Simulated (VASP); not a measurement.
# Relaxed cell of SrCo2P2: a test of cutoff and mesh, part 2 of 2

Aim: test the relaxed volume of SrCo2P2 against cutoff and mesh. The starting structure is a measured crystal structure from the Crystallography Open Database. The first relaxation on each setting starts from this cell expanded by 3 % in volume.

VASP 6.6.1.

Results so far: reference 15.83 Å³ an atom; a cutoff of 270 eV 15.64 Å³ an atom.

## Step 4: Relaxation with a 5×5×5 mesh

Level of this step: PBEsol, spin-polarised from an antiferromagnetic start; plane waves and PAW (Sr_sv, Co, P) (VASP).

Against step 2 the input has a 5×5×5 mesh. This run starts from the cell of an earlier relaxation, which isn't shown; the restart sets up the plane waves anew.

Contents of INCAR:

```
SYSTEM = SrCo2P2
PREC = Accurate
ENCUT = 450
EDIFF = 1E-06
NELM = 100
ISMEAR = 1
SIGMA = 0.15
LREAL = .FALSE.
ALGO = Normal
GGA = PS
NBANDS = 27
ISPIN = 2
MAGMOM = 0 2 -2 0 0
LASPH = .TRUE.
LMAXMIX = 4
LORBIT = 11
LWAVE = .FALSE.
LCHARG = .FALSE.
KPAR = 8
IBRION = 2
NSW = 50
ISIF = 3
EDIFFG = -0.006
```

Contents of POSCAR:

```
SrCo2P2
1.0
    0.0000000000     -3.7154949010      0.0000000000
   -3.7154949010      0.0000000000      0.0000000000
    1.8577474505     -1.8577474505     -5.7520188823
Sr Co P
1 2 2
Direct
    0.0000000000      0.0000000000      0.0000000000
    0.2500000000      0.2500000000      0.5000000000
    0.7500000000      0.7500000000      0.5000000000
    0.6497890929      0.3502109071      0.7004218142
    0.3502109071      0.6497890929      0.2995781858
```

Contents of KPOINTS:

```
Automatic mesh
0
Gamma
5 5 5
0 0 0
```

Potentials, in the order of the species: Sr_sv, Co and P (PBE family, release 64).

Started as:

```bash
$ mpirun -np 8 vasp_std
```

Output:

```text
[... set-up lines as in an earlier step ...]
 entering main loop
       N       E                     dE             d eps       ncg     rms          rms(c)
DAV:   1     0.263457109137E+03    0.26346E+03   -0.15679E+04  1944   0.135E+03
DAV:   2    -0.138176782224E+02   -0.27727E+03   -0.26606E+03  1959   0.321E+02
DAV:   3    -0.364769305444E+02   -0.22659E+02   -0.22149E+02  2463   0.103E+02
DAV:   4    -0.374658284498E+02   -0.98890E+00   -0.98198E+00  3186   0.199E+01
[...]
DAV:  16    -0.333394336493E+02    0.30019E-05   -0.17217E-05  2979   0.296E-02    0.238E-02
DAV:  17    -0.333394323374E+02    0.13120E-05   -0.21807E-06  1306   0.188E-02    0.103E-02
DAV:  18    -0.333394323387E+02   -0.13665E-08   -0.13505E-06  1270   0.975E-03
   1 F= -.33339432E+02 E0= -.33335489E+02  d E =-.333394E+02  mag=    -0.0000
[...]
2 F= -.33339415E+02 E0= -.33335458E+02  d E =0.168890E-04  mag=     0.0000
[...]
3 F= -.33339436E+02 E0= -.33335469E+02  d E =-.347492E-05  mag=     0.0000
[...]
4 F= -.33339434E+02 E0= -.33335480E+02  d E =-.123826E-05  mag=     0.0000
[...]
reached required accuracy - stopping structural energy minimisation
```

It took 33 s on 8 MPI ranks of Intel Xeon 6975P-C (Granite Rapids), shared host; peak memory 2.2 GiB; 3.4 min of CPU time.

OUTCAR, selected parts (step 4):

```text
  Total       -0.0228034     -0.0228034     -0.0209974      0.0000000      0.0000000     -0.0000000
  in kB       -0.4600689     -0.4600689     -0.4236316      0.0000000      0.0000000     -0.0000000
  external PRESSURE =      -0.4479231 kB  Pullay stress =       0.0000000 kB

 POSITION                                       TOTAL-FORCE (eV/Angst)
 -----------------------------------------------------------------------------------
     -0.00000     -0.00000      0.00000        -0.000000      0.000000      0.000000
      0.00000     -1.85779     -2.87610         0.000000      0.000000      0.000000
     -1.85779     -3.71558     -2.87610        -0.000000     -0.000000      0.000000
      0.00000     -3.71558     -4.02897        -0.000000      0.000000     -0.003194
     -1.85779     -1.85779     -1.72322         0.000000     -0.000000      0.003194
 -----------------------------------------------------------------------------------
    total drift:                                0.000000     -0.000000     -0.000000

  FREE ENERGIE OF THE ION-ELECTRON SYSTEM (eV)
  ---------------------------------------------------
  free  energy   TOTEN  =       -33.3394335770 eV

  energy  without entropy=      -33.3275713766  energy(sigma->0) =      -33.33547951

 magnetization (x)
# of ion       s       p       d       tot
------------------------------------------
    1        0.000   0.000   0.000   0.000
    2        0.000   0.000   0.000   0.000
    3       -0.000  -0.000  -0.000  -0.000
    4        0.000   0.000   0.000   0.000
    5        0.000   0.000   0.000   0.000
--------------------------------------------------
tot          0.000   0.000   0.000   0.000

[... 1 part as in an earlier step ...]

[... 3 further parts left out ...]
[key lines of the parts left out:]
E-fermi :   7.7018
```

With a 5×5×5 mesh the cell ends at 15.882 Å³ an atom, +0.33 % from the reference, a by +1.1 % and c by -1.8 %.

## Step 5: Relaxation with a cutoff of 600 eV

Against step 2 the input has ENCUT = 600. This run starts from the cell of an earlier relaxation, which isn't shown; the restart sets up the plane waves anew.

Edit INCAR of step 4 so:

```diff
@@ -2,3 +2,3 @@
 PREC = Accurate
-ENCUT = 450
+ENCUT = 600
 EDIFF = 1E-06
```

Contents of POSCAR:

```
SrCo2P2
1.0
    0.0000000000     -3.6777471367      0.0000000000
   -3.6777471367      0.0000000000      0.0000000000
    1.8388735683     -1.8388735683     -5.8540979749
Sr Co P
1 2 2
Direct
    0.0000000000      0.0000000000      0.0000000000
    0.2500000000      0.2500000000      0.5000000000
    0.7500000000      0.7500000000      0.5000000000
    0.6483145308      0.3516854692      0.7033709384
    0.3516854692      0.6483145308      0.2966290616
```

Contents of KPOINTS:

```
Automatic mesh
0
Gamma
8 8 8
0 0 0
```

Started as:

```bash
$ mpirun -np 8 vasp_std
```

Output:

```text
[... set-up lines as in an earlier step ...]
 entering main loop
       N       E                     dE             d eps       ncg     rms          rms(c)
DAV:   1     0.303421625968E+03    0.30342E+03   -0.18934E+04  6372   0.168E+03
DAV:   2    -0.924448767200E+01   -0.31267E+03   -0.30011E+03  6378   0.361E+02
DAV:   3    -0.361796876783E+02   -0.26935E+02   -0.26184E+02  7692   0.118E+02
DAV:   4    -0.375119986015E+02   -0.13323E+01   -0.13212E+01 10490   0.231E+01
[...]
DAV:  15    -0.333416620043E+02    0.10705E-04   -0.18471E-05 10113   0.544E-02    0.450E-02
DAV:  16    -0.333416583420E+02    0.36622E-05   -0.91419E-06  9870   0.271E-02    0.142E-02
DAV:  17    -0.333416581079E+02    0.23414E-06   -0.97711E-07  4176   0.106E-02
   1 F= -.33341658E+02 E0= -.33338644E+02  d E =-.333417E+02  mag=     0.0000
[... from here on, the cycles between the ionic steps are left out ...]
   2 F= -.33341642E+02 E0= -.33338652E+02  d E =0.164755E-04  mag=    -0.0000
   3 F= -.33341656E+02 E0= -.33338664E+02  d E =0.250531E-05  mag=    -0.0000
   4 F= -.33341658E+02 E0= -.33338656E+02  d E =0.667328E-07  mag=     0.0000
   5 F= -.33341658E+02 E0= -.33338650E+02  d E =-.982600E-07  mag=    -0.0000
   6 F= -.33341659E+02 E0= -.33338633E+02  d E =-.113373E-05  mag=    -0.0000
   7 F= -.33341658E+02 E0= -.33338655E+02  d E =-.342464E-06  mag=     0.0000
   8 F= -.33341658E+02 E0= -.33338643E+02  d E =-.261304E-06  mag=     0.0000
   9 F= -.33341658E+02 E0= -.33338648E+02  d E =-.199021E-06  mag=    -0.0000
[...]
reached required accuracy - stopping structural energy minimisation
```

It took 1.8 min on 8 MPI ranks; peak memory 3.6 GiB; 12 min of CPU time.

From OUTCAR (step 5):

```text
  Total       -0.0204602     -0.0204602      0.0094300      0.0000000     -0.0000000      0.0000000
  in kB       -0.4139814     -0.4139814      0.1908015      0.0000000     -0.0000000      0.0000000
  external PRESSURE =      -0.2123871 kB  Pullay stress =       0.0000000 kB

 POSITION                                       TOTAL-FORCE (eV/Angst)
 -----------------------------------------------------------------------------------
     -0.00000     -0.00000     -0.00000        -0.000000      0.000000      0.000000
     -0.00000     -1.83889     -2.92711        -0.000000     -0.000000     -0.000000
     -1.83889     -3.67777     -2.92711         0.000000      0.000000      0.000000
     -0.00000     -3.67777     -4.11770        -0.000000      0.000000     -0.003739
     -1.83889     -1.83889     -1.73652         0.000000     -0.000000      0.003739
 -----------------------------------------------------------------------------------
    total drift:                               -0.000000     -0.000000     -0.000000

  FREE ENERGIE OF THE ION-ELECTRON SYSTEM (eV)
  ---------------------------------------------------
  free  energy   TOTEN  =       -33.3416583069 eV

  energy  without entropy=      -33.3326269928  energy(sigma->0) =      -33.33864787

[... 3 parts as in an earlier step ...]

[... 2 further parts left out ...]
[key lines of the parts left out:]
E-fermi :   7.6097
```

With a cutoff of 600 eV the cell ends at 15.837 Å³ an atom, +0.04 % from the reference.

## Step 6: Relaxation with a 12×12×12 mesh

Against step 2 the input has a 12×12×12 mesh. This run starts from the cell of an earlier relaxation, which isn't shown; the restart sets up the plane waves anew.

Edit INCAR of step 5 so:

```diff
@@ -2,3 +2,3 @@
 PREC = Accurate
-ENCUT = 600
+ENCUT = 450
 EDIFF = 1E-06
```

Contents of POSCAR:

```
SrCo2P2
1.0
    0.0000000000     -3.6865845266      0.0000000000
   -3.6865845266      0.0000000000      0.0000000000
    1.8432922633     -1.8432922633     -5.8233405993
Sr Co P
1 2 2
Direct
    0.0000000000      0.0000000000      0.0000000000
    0.2500000000      0.2500000000      0.5000000000
    0.7500000000      0.7500000000      0.5000000000
    0.6485562997      0.3514437003      0.7028874006
    0.3514437003      0.6485562997      0.2971125994
```

Contents of KPOINTS:

```
Automatic mesh
0
Gamma
12 12 12
0 0 0
```

Started as:

```bash
$ mpirun -np 8 vasp_std
```

Output:

```text
[... set-up lines as in an earlier step ...]
 entering main loop
       N       E                     dE             d eps       ncg     rms          rms(c)
DAV:   1     0.263467689839E+03    0.26347E+03   -0.15759E+04 17604   0.134E+03
DAV:   2    -0.140981255501E+02   -0.27757E+03   -0.26654E+03 17738   0.321E+02
DAV:   3    -0.364960912702E+02   -0.22398E+02   -0.21837E+02 21618   0.102E+02
DAV:   4    -0.375169327317E+02   -0.10208E+01   -0.10136E+01 29181   0.202E+01
[...]
DAV:  15    -0.333537310783E+02    0.13995E-04   -0.26040E-05 28346   0.590E-02    0.461E-02
DAV:  16    -0.333537272808E+02    0.37975E-05   -0.98754E-06 27241   0.248E-02    0.166E-02
DAV:  17    -0.333537268634E+02    0.41745E-06   -0.75720E-07 11439   0.927E-03
   1 F= -.33353727E+02 E0= -.33352990E+02  d E =-.333537E+02  mag=     0.0000
[...]
2 F= -.33353661E+02 E0= -.33352940E+02  d E =0.661350E-04  mag=    -0.0000
[...]
3 F= -.33353728E+02 E0= -.33353015E+02  d E =-.833925E-06  mag=    -0.0000
[...]
4 F= -.33353727E+02 E0= -.33353000E+02  d E =-.451959E-06  mag=    -0.0000
[...]
5 F= -.33353727E+02 E0= -.33352997E+02  d E =-.501479E-06  mag=    -0.0000
[...]
reached required accuracy - stopping structural energy minimisation
```

It took 1.7 min on 8 MPI ranks; peak memory 4.7 GiB; 13 min of CPU time.

From OUTCAR (step 6):

```text
  Total       -0.0158788     -0.0158788      0.0138081      0.0000000      0.0000000      0.0000000
  in kB       -0.3214260     -0.3214260      0.2795105      0.0000000      0.0000000      0.0000000
  external PRESSURE =      -0.1211138 kB  Pullay stress =       0.0000000 kB

 POSITION                                       TOTAL-FORCE (eV/Angst)
 -----------------------------------------------------------------------------------
     -0.00000     -0.00000     -0.00000         0.000000      0.000000      0.000000
      0.00000     -1.84332     -2.91176        -0.000000     -0.000000      0.000000
     -1.84332     -3.68665     -2.91176         0.000000     -0.000000     -0.000000
     -0.00000     -3.68665     -4.09328         0.000000      0.000000     -0.004416
     -1.84332     -1.84332     -1.73023         0.000000      0.000000      0.004416
 -----------------------------------------------------------------------------------
    total drift:                               -0.000000     -0.000000     -0.000000

  FREE ENERGIE OF THE ION-ELECTRON SYSTEM (eV)
  ---------------------------------------------------
  free  energy   TOTEN  =       -33.3537273649 eV

  energy  without entropy=      -33.3515354281  energy(sigma->0) =      -33.35299672

[... 2 parts as in an earlier step ...]

[... 3 further parts left out ...]
[key lines of the parts left out:]
E-fermi :   7.6455
```

With a 12×12×12 mesh the cell ends at 15.830 Å³ an atom, +0.00 % from the reference, a by +0.3 % and c by -0.5 %.

## Step 7: Comparison

| run | volume (Å³/atom) | change (%) | pressure left (GPa) | core minutes |
| --- | --- | --- | --- | --- |
| reference | 15.83 | - | -0.02 | 42.9 |
| a cutoff of 270 eV | 15.636 | -1.23 | 0.0 | 26.3 |
| a 5×5×5 mesh | 15.882 | 0.33 | -0.04 | 32.8 |
| a cutoff of 600 eV | 15.837 | 0.04 | -0.02 | 51.2 |
| a 12×12×12 mesh | 15.83 | 0.0 | -0.01 | 48.7 |

Core minutes are wall time times ranks, summed over the relaxations behind a row (those for a bulk modulus apart), on shared hosts.

## Step 8: Outcome

| Property | Result |
| --- | --- |
| volume of the reference | 15.83 Å³/atom |
| volume against the reference, a cutoff of 270 eV | -1.23 % |
| volume against the reference, a 5×5×5 mesh | +0.33 % |
| volume against the reference, a cutoff of 600 eV | +0.04 % |
| volume against the reference, a 12×12×12 mesh | +0.00 % |

The volume moves most with a cutoff of 270 eV: -1.23 %, a by -0.2 % and c by -0.7 % against the reference (450 eV, 8×8×8 mesh). On finer settings it changes by +0.04 % with a cutoff of 600 eV and +0.00 % with a 12×12×12 mesh. The axes move most with a 5×5×5 mesh: a by +1.1 % and c by -1.8 %, which partly cancels in the volume. The relaxations stop with up to 0.04 GPa left, which at a bulk modulus of 50 GPa, to name a scale, is 0.09 % of the volume, and more along a soft axis. That understates it: a restart alone still moved the volume by up to 0.6 %. A cell that shrinks at the lower cutoff is the usual mark of Pulay stress, the error that a plane-wave basis makes when it is kept while the volume changes. Further runs on this material are not shown.

[Lines on the potential files, build, host, timing and source positions are cut from VASP's logs without a mark.]

[Logs are printed without paths, hosts, clocks, repeated set-up lines and the standing remarks that a program may print on its own settings, such as how far it seeks lower states.]

[Hosts, paths, dates, database ids (printed as entryN), source tags and the programs' standing remarks are cut or masked in the printed files.]
